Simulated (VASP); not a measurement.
# RbBr (Fm-3m) in VASP: single point with PBEsol

Aim: the single point of RbBr with PBEsol.

Everything below comes from runs of VASP 6.6.1. Logs are shortened: lines on timing, memory, paths and dates and some standing lists are left out, and cuts for length are marked.

## (1) The cell of the first run

It takes space group Fm-3m (No. 225, cubic). The conventional cell has a = 6.850 Å, b = 6.850 Å, c = 6.850 Å, α = 90.00°, β = 90.00°, γ = 90.00°. Within 4.5 Å of Rb (site symmetry m-3m) lie 6 Br at 3.42 Å. Br (site symmetry m-3m) has 6 Rb at 3.42 Å within 4.5 Å.

## (2) Single point, PBEsol

The input, INCAR:

```
PREC     = Accurate       # precision mode
ENCUT    = 520            # plane-wave cutoff, eV
EDIFF    = 1E-6           # SCF threshold, eV
ISMEAR   = 0              # smearing method
SIGMA    = 0.01           # smearing width, eV
LREAL    = F              # projectors in reciprocal space
LASPH    = T              # aspherical terms in the spheres
NELM     = 80             # most SCF steps
ALGO     = Normal         # electronic algorithm
ISIF     = 2              # what is computed and relaxed
LWAVE    = F              # write WAVECAR
LCHARG   = F              # write CHGCAR
GGA      = PS             # functional
NBANDS   = 15             # bands
```

The input, KPOINTS:

```
regular mesh
0
Gamma
  6 6 6
```

The input, POSCAR:

```
RbBr
1.0
    0.0000000000      3.4249254415      3.4249254415
    3.4249254415      0.0000000000      3.4249254415
    3.4249254415      3.4249254415      0.0000000000
Rb Br
1 1
Direct
    0.0000000000      0.0000000000      0.0000000000
    0.5000000000      0.5000000000      0.5000000000
```

Potentials or basis: VASP PAW PBE potentials, release 64 (Rb_sv, Br).

Run with:

```console
> cat potpaw_PBE.64/Rb_sv/POTCAR potpaw_PBE.64/Br/POTCAR > POTCAR
> mpirun -np 1 vasp_std > vasp.out
```

OUTCAR:

```text
PREC = Accurate
   ENCUT = 520
   EDIFF = 1E-6
   ISMEAR = 0
   LREAL = F
   LASPH = T
   NELM = 80
   ISIF = 2
   GGA = PS

 ion  position               nearest neighbor table
   1  0.000  0.000  0.000-   2 3.42   2 3.42   2 3.42   2 3.42   2 3.42   2 3.42
   2  0.500  0.500  0.500-   1 3.42   1 3.42   1 3.42   1 3.42   1 3.42   1 3.42

  LATTYP: Found a face centered cubic cell.
 ALAT       =     6.8498508830

  Lattice vectors:

 A1 = (   0.0000000000,   3.4249254415,   3.4249254415)
 A2 = (   3.4249254415,   0.0000000000,   3.4249254415)
 A3 = (   3.4249254415,   3.4249254415,   0.0000000000)

Analysis of symmetry for initial positions (statically):
=====================================================================
 Subroutine PRICEL returns:
 Original cell was already a primitive cell.

 Routine SETGRP: Setting up the symmetry group for a
 face centered cubic supercell.

 Subroutine GETGRP returns: Found 48 space group operations
 (whereof 48 operations were pure point group operations)
 out of a pool of 48 trial point group operations.

The static configuration has the point symmetry O_h .

Analysis of symmetry for dynamics (positions and initial velocities):
=====================================================================
 Subroutine PRICEL returns:
 Original cell was already a primitive cell.

 Routine SETGRP: Setting up the symmetry group for a
 face centered cubic supercell.

 Subroutine GETGRP returns: Found 48 space group operations
 (whereof 48 operations were pure point group operations)
 out of a pool of 48 trial point group operations.

The dynamic configuration has the point symmetry O_h .

 Subroutine INISYM returns: Found 48 space group operations
 (whereof 48 operations are pure point group operations),
 and found     1 'primitive' translations

----------------------------------------------------------------------------------------

                                     Primitive cell

  volume of cell :      80.3495

  direct lattice vectors                    reciprocal lattice vectors
     0.000000000  3.424925442  3.424925442    -0.145988579  0.145988579  0.145988579
     3.424925442  0.000000000  3.424925442     0.145988579 -0.145988579  0.145988579
     3.424925442  3.424925442  0.000000000     0.145988579  0.145988579 -0.145988579

  length of vectors
     4.843576009  4.843576009  4.843576009     0.252859637  0.252859637  0.252859637

  position of ions in fractional coordinates (direct lattice)
     0.000000000  0.000000000  0.000000000
     0.500000000  0.500000000  0.500000000

  ion indices of the primitive-cell ions
   primitive index   ion index
                 1           1
                 2           2

----------------------------------------------------------------------------------------

 KPOINTS: regular mesh

Automatic generation of k-mesh.
 Grid dimensions read from file:
 generate k-points for:    6    6    6

 Generating k-lattice:

  Cartesian coordinates                     Fractional coordinates (reciprocal lattice)
    -0.024331430  0.024331430  0.024331430     0.166666667  0.000000000  0.000000000
     0.024331430 -0.024331430  0.024331430     0.000000000  0.166666667  0.000000000
     0.024331430  0.024331430 -0.024331430     0.000000000  0.000000000  0.166666667

  Length of vectors
     0.042143273  0.042143273  0.042143273

  Shift w.r.t. Gamma in fractional coordinates (k-lattice)
     0.000000000  0.000000000  0.000000000

 Subroutine IBZKPT returns following result:
 ===========================================

 Found     16 irreducible k-points:

 Following reciprocal coordinates:
            Coordinates               Weight
  0.000000  0.000000  0.000000      1.000000
  0.166667  0.000000  0.000000      8.000000
  0.333333  0.000000  0.000000      8.000000
  0.500000  0.000000  0.000000      4.000000
  0.166667  0.166667  0.000000      6.000000
  0.333333  0.166667  0.000000     24.000000
[... 8 lines left out ...]
 -0.333333  0.333333  0.166667     24.000000
 -0.333333  0.500000  0.166667     12.000000
   k-points           NKPTS =     16   k-points in BZ     NKDIM =     16   number of bands    NBANDS=     15
   number of dos      NEDOS =    301   number of ions     NIONS =      2
   total plane-waves  NPLWV =  46656
   dimension x,y,z NGX =    36 NGY =   36 NGZ =   36
   dimension x,y,z NGXF=    72 NGYF=   72 NGZF=   72
   ions per type =               1   1
   NGX,Y,Z   is equivalent  to a cutoff of  12.36, 12.36, 12.36 a.u.
   NGXF,Y,Z  is equivalent  to a cutoff of  24.71, 24.71, 24.71 a.u.
 SYSTEM =  unknown system
   PREC   = accura    normal or accurate (medium, high low for compatibility)
   ISTART =      0    job   : 0-new  1-cont  2-samecut
   ICHARG =      2    charge: 1-file 2-atom 10-const
   ISPIN  =      1    spin polarized calculation?
   LNONCOLLINEAR =      F non collinear calculations
   LSORBIT =      F    spin-orbit coupling
   LASPH  =      T    aspherical Exc in radial PAW
   ENCUT  =  520.0 eV  38.22 Ry    6.18 a.u.   9.01  9.01  9.01*2*pi/ulx,y,z
   NELM   =     80;   NELMIN=  2; NELMDL= -5     # of ELM steps
   EDIFF  = 0.1E-05   stopping-criterion for ELM
   LREAL  =      F    real-space projection
   EDIFFG = 0.1E-04   stopping-criterion for IOM
   NSW    =      0    number of steps for IOM
   IBRION =     -1    ionic relax: 0-MD 1-quasi-New 2-CG
   NFREE  =      0    steps in history (QN), initial steepest desc. (CG)
   ISIF   =      2    stress and relaxation
   ISYM   =      2    0-nonsym 1-usesym 2-fastsym
   POTIM  = 0.5000    time-step for ionic-motion
   TEBEG  =    0.0;   TEEND  =   0.0 temperature during run
   PSTRESS=    0.0 pullay stress
   NELECT =      16.0000    total number of electrons
   NUPDOWN=      -1.0000    fix difference up-down
   EMIN   =  10.00;   EMAX   =-10.00  energy-range for DOS
   EFERMI =   0.00;   METHOD = LEGACY
   ISMEAR =     0;   SIGMA  =   0.01  broadening in eV -4-tet -1-fermi 0-gaus
   EFERMI_NEDOS =   21; number of points for ismear=-14 and -15
   IALGO  =     38    algorithm
   IMIX   =      4    mixing-type and parameters
     AMIX     =   0.40;   BMIX     =  1.00
     AMIX_MAG =   1.60;   BMIX_MAG =  1.00
  volume/ion in A,a.u.               =      40.17       271.11
  Fermi-wavevector in a.u.,A,eV,Ry     =   0.955991  1.806561 12.434614  0.913918
  Thomas-Fermi vector in A             =   2.084878
   LORBIT       =      0    0 simple, 1 ext, 2 COOP (PROOUT), +10 PAW based schemes
   GGA     = PS    functional components
   LHFCALC =     F    Hartree Fock is set to
   AEXX    =    0.0000 exact exchange contribution
   IVDW    =     0    specifies the selected vdW correction
   LEPSILON=     F    determine dielectric tensor
   LRPA    =     F    only Hartree local field effects (RPA)
 non-spin polarized calculation
 Gauss-broadening in eV      SIGMA  =   0.01
  energy-cutoff  :      520.00
  volume of cell :       80.35
 maximum number of plane-waves:      2200
   NGX = 17   NGY = 17   NGZ = 17

 number of electron      15.9999999 magnetization

 Free energy of the ion-electron system (eV)
  ---------------------------------------------------
  ext. energy  EPLUGINS =         0.00000000
  ---------------------------------------------------
  free energy    TOTEN  =        -6.35538860 eV

  energy without entropy =       -6.35538860  energy(sigma->0) =       -6.35538860

 E-fermi :  -1.7962     XC(G=0):  -7.4129

 val. band max:       -1.8384285933   @ k =   0.0000   0.0000   0.0000
 cond. band min:       2.3772649024   @ k =   0.0000   0.0000   0.0000
 fundamental gap:      4.2156934956
 Fermi energy:        -1.7961723603

 k-point     1 :       0.0000    0.0000    0.0000
  band No.  band energies     occupation
      1     -26.1898      2.00000
      2     -14.0335      2.00000
      3     -10.2775      2.00000
      4     -10.2775      2.00000
      5     -10.2775      2.00000
      6      -1.8384      2.00000
      7      -1.8384      2.00000
      8      -1.8384      2.00000
      9       2.3773      0.00000
     10       5.3621      0.00000
     11       5.3621      0.00000
     12       5.3621      0.00000
     13       6.2545      0.00000
     14       6.2545      0.00000
     15       8.9702      0.00000

 k-point     2 :       0.1667    0.0000    0.0000
  band No.  band energies     occupation
      1     -26.1874      2.00000
      2     -14.0441      2.00000
      3     -10.2795      2.00000
      4     -10.2795      2.00000
      5     -10.2659      2.00000
      6      -2.1550      2.00000
      7      -1.9363      2.00000
      8      -1.9363      2.00000
      9       3.0277      0.00000
     10       5.2153      0.00000
     11       5.6933      0.00000
     12       5.6933      0.00000
     13       6.6656      0.00000
     14       6.6656      0.00000
     15       9.9878      0.00000

 k-point     3 :       0.3333    0.0000    0.0000
  band No.  band energies     occupation
      1     -26.1825      2.00000
      2     -14.0652      2.00000
      3     -10.2835      2.00000
      4     -10.2835      2.00000
      5     -10.2429      2.00000
      6      -2.6511      2.00000
      7      -2.1189      2.00000
      8      -2.1189      2.00000
      9       4.2787      0.00000
     10       5.3641      0.00000
     11       6.6159      0.00000
     12       6.6159      0.00000
     13       7.6893      0.00000
     14       7.6893      0.00000
     15       9.6952      0.00000
[... 199 lines left out ...]
 k-point    15 :      -0.3333    0.3333    0.1667
  band No.  band energies     occupation
      1     -26.1779      2.00000
      2     -14.0243      2.00000
      3     -10.3797      2.00000
      4     -10.3713      2.00000
      5     -10.2599      2.00000
      6      -2.5006      2.00000
      7      -2.1988      2.00000
      8      -2.1755      2.00000
      9       5.0778      0.00000
     10       5.3036      0.00000
     11       6.6252      0.00000
     12       6.8837      0.00000
     13       8.3326      0.00000
     14       9.0056      0.00000
     15       9.0991      0.00000

 k-point    16 :      -0.3333    0.5000    0.1667
  band No.  band energies     occupation
      1     -26.1772      2.00000
      2     -13.9997      2.00000
      3     -10.4389      2.00000
      4     -10.3813      2.00000
      5     -10.2828      2.00000
      6      -2.2673      2.00000
      7      -2.2635      2.00000
      8      -2.1093      2.00000
      9       4.3618      0.00000
     10       5.9313      0.00000
     11       6.0370      0.00000
     12       7.0284      0.00000
     13       8.1001      0.00000
     14       9.0236      0.00000
     15       9.4442      0.00000

------------------------ aborting loop because EDIFF is reached ----------------------------------------

  FORCE on cell =-STRESS in cart. coord.  units (eV):
  Direction    XX          YY          ZZ          XY          YZ          ZX
  --------------------------------------------------------------------------------------
  -------------------------------------------------------------------------------------
  Total       -0.0002516     -0.0002516     -0.0002516     -0.0000000     -0.0000000      0.0000000
  in kB       -0.0050165     -0.0050165     -0.0050165     -0.0000000     -0.0000000      0.0000000
  external PRESSURE =      -0.0050165 kB  Pullay stress =       0.0000000 kB

 VOLUME and BASIS-vectors are now :
 -----------------------------------------------------------------------------
  energy-cutoff  :      520.00
  volume of cell :       80.35
      direct lattice vectors                 reciprocal lattice vectors
     0.000000000  3.424925442  3.424925442    -0.145988579  0.145988579  0.145988579
     3.424925442  0.000000000  3.424925442     0.145988579 -0.145988579  0.145988579
     3.424925442  3.424925442  0.000000000     0.145988579  0.145988579 -0.145988579

 POSITION                                       TOTAL-FORCE (eV/Angst)
 -----------------------------------------------------------------------------------
      0.00000      0.00000      0.00000         0.000000     -0.000000     -0.000000
      3.42493      3.42493      3.42493        -0.000000      0.000000      0.000000
 -----------------------------------------------------------------------------------
    total drift:                                0.000000      0.000000      0.000000

  FREE ENERGIE OF THE ION-ELECTRON SYSTEM (eV)
  ---------------------------------------------------
  free  energy   TOTEN  =        -6.3553886047 eV

  energy  without entropy=       -6.3553886047  energy(sigma->0) =       -6.35538860
```

Run time: 33 s. Hardware: 1 thread of Intel Xeon 8259CL, shared host; peak memory 0.2 GiB.

What came out:

* Free energy: -6.3554 eV
* Pressure: 0.0 GPa
* Band gap on the k mesh: 4.22 eV

Caveat: the PAW data sets were made with another functional, which shifts forces and pressure a little.
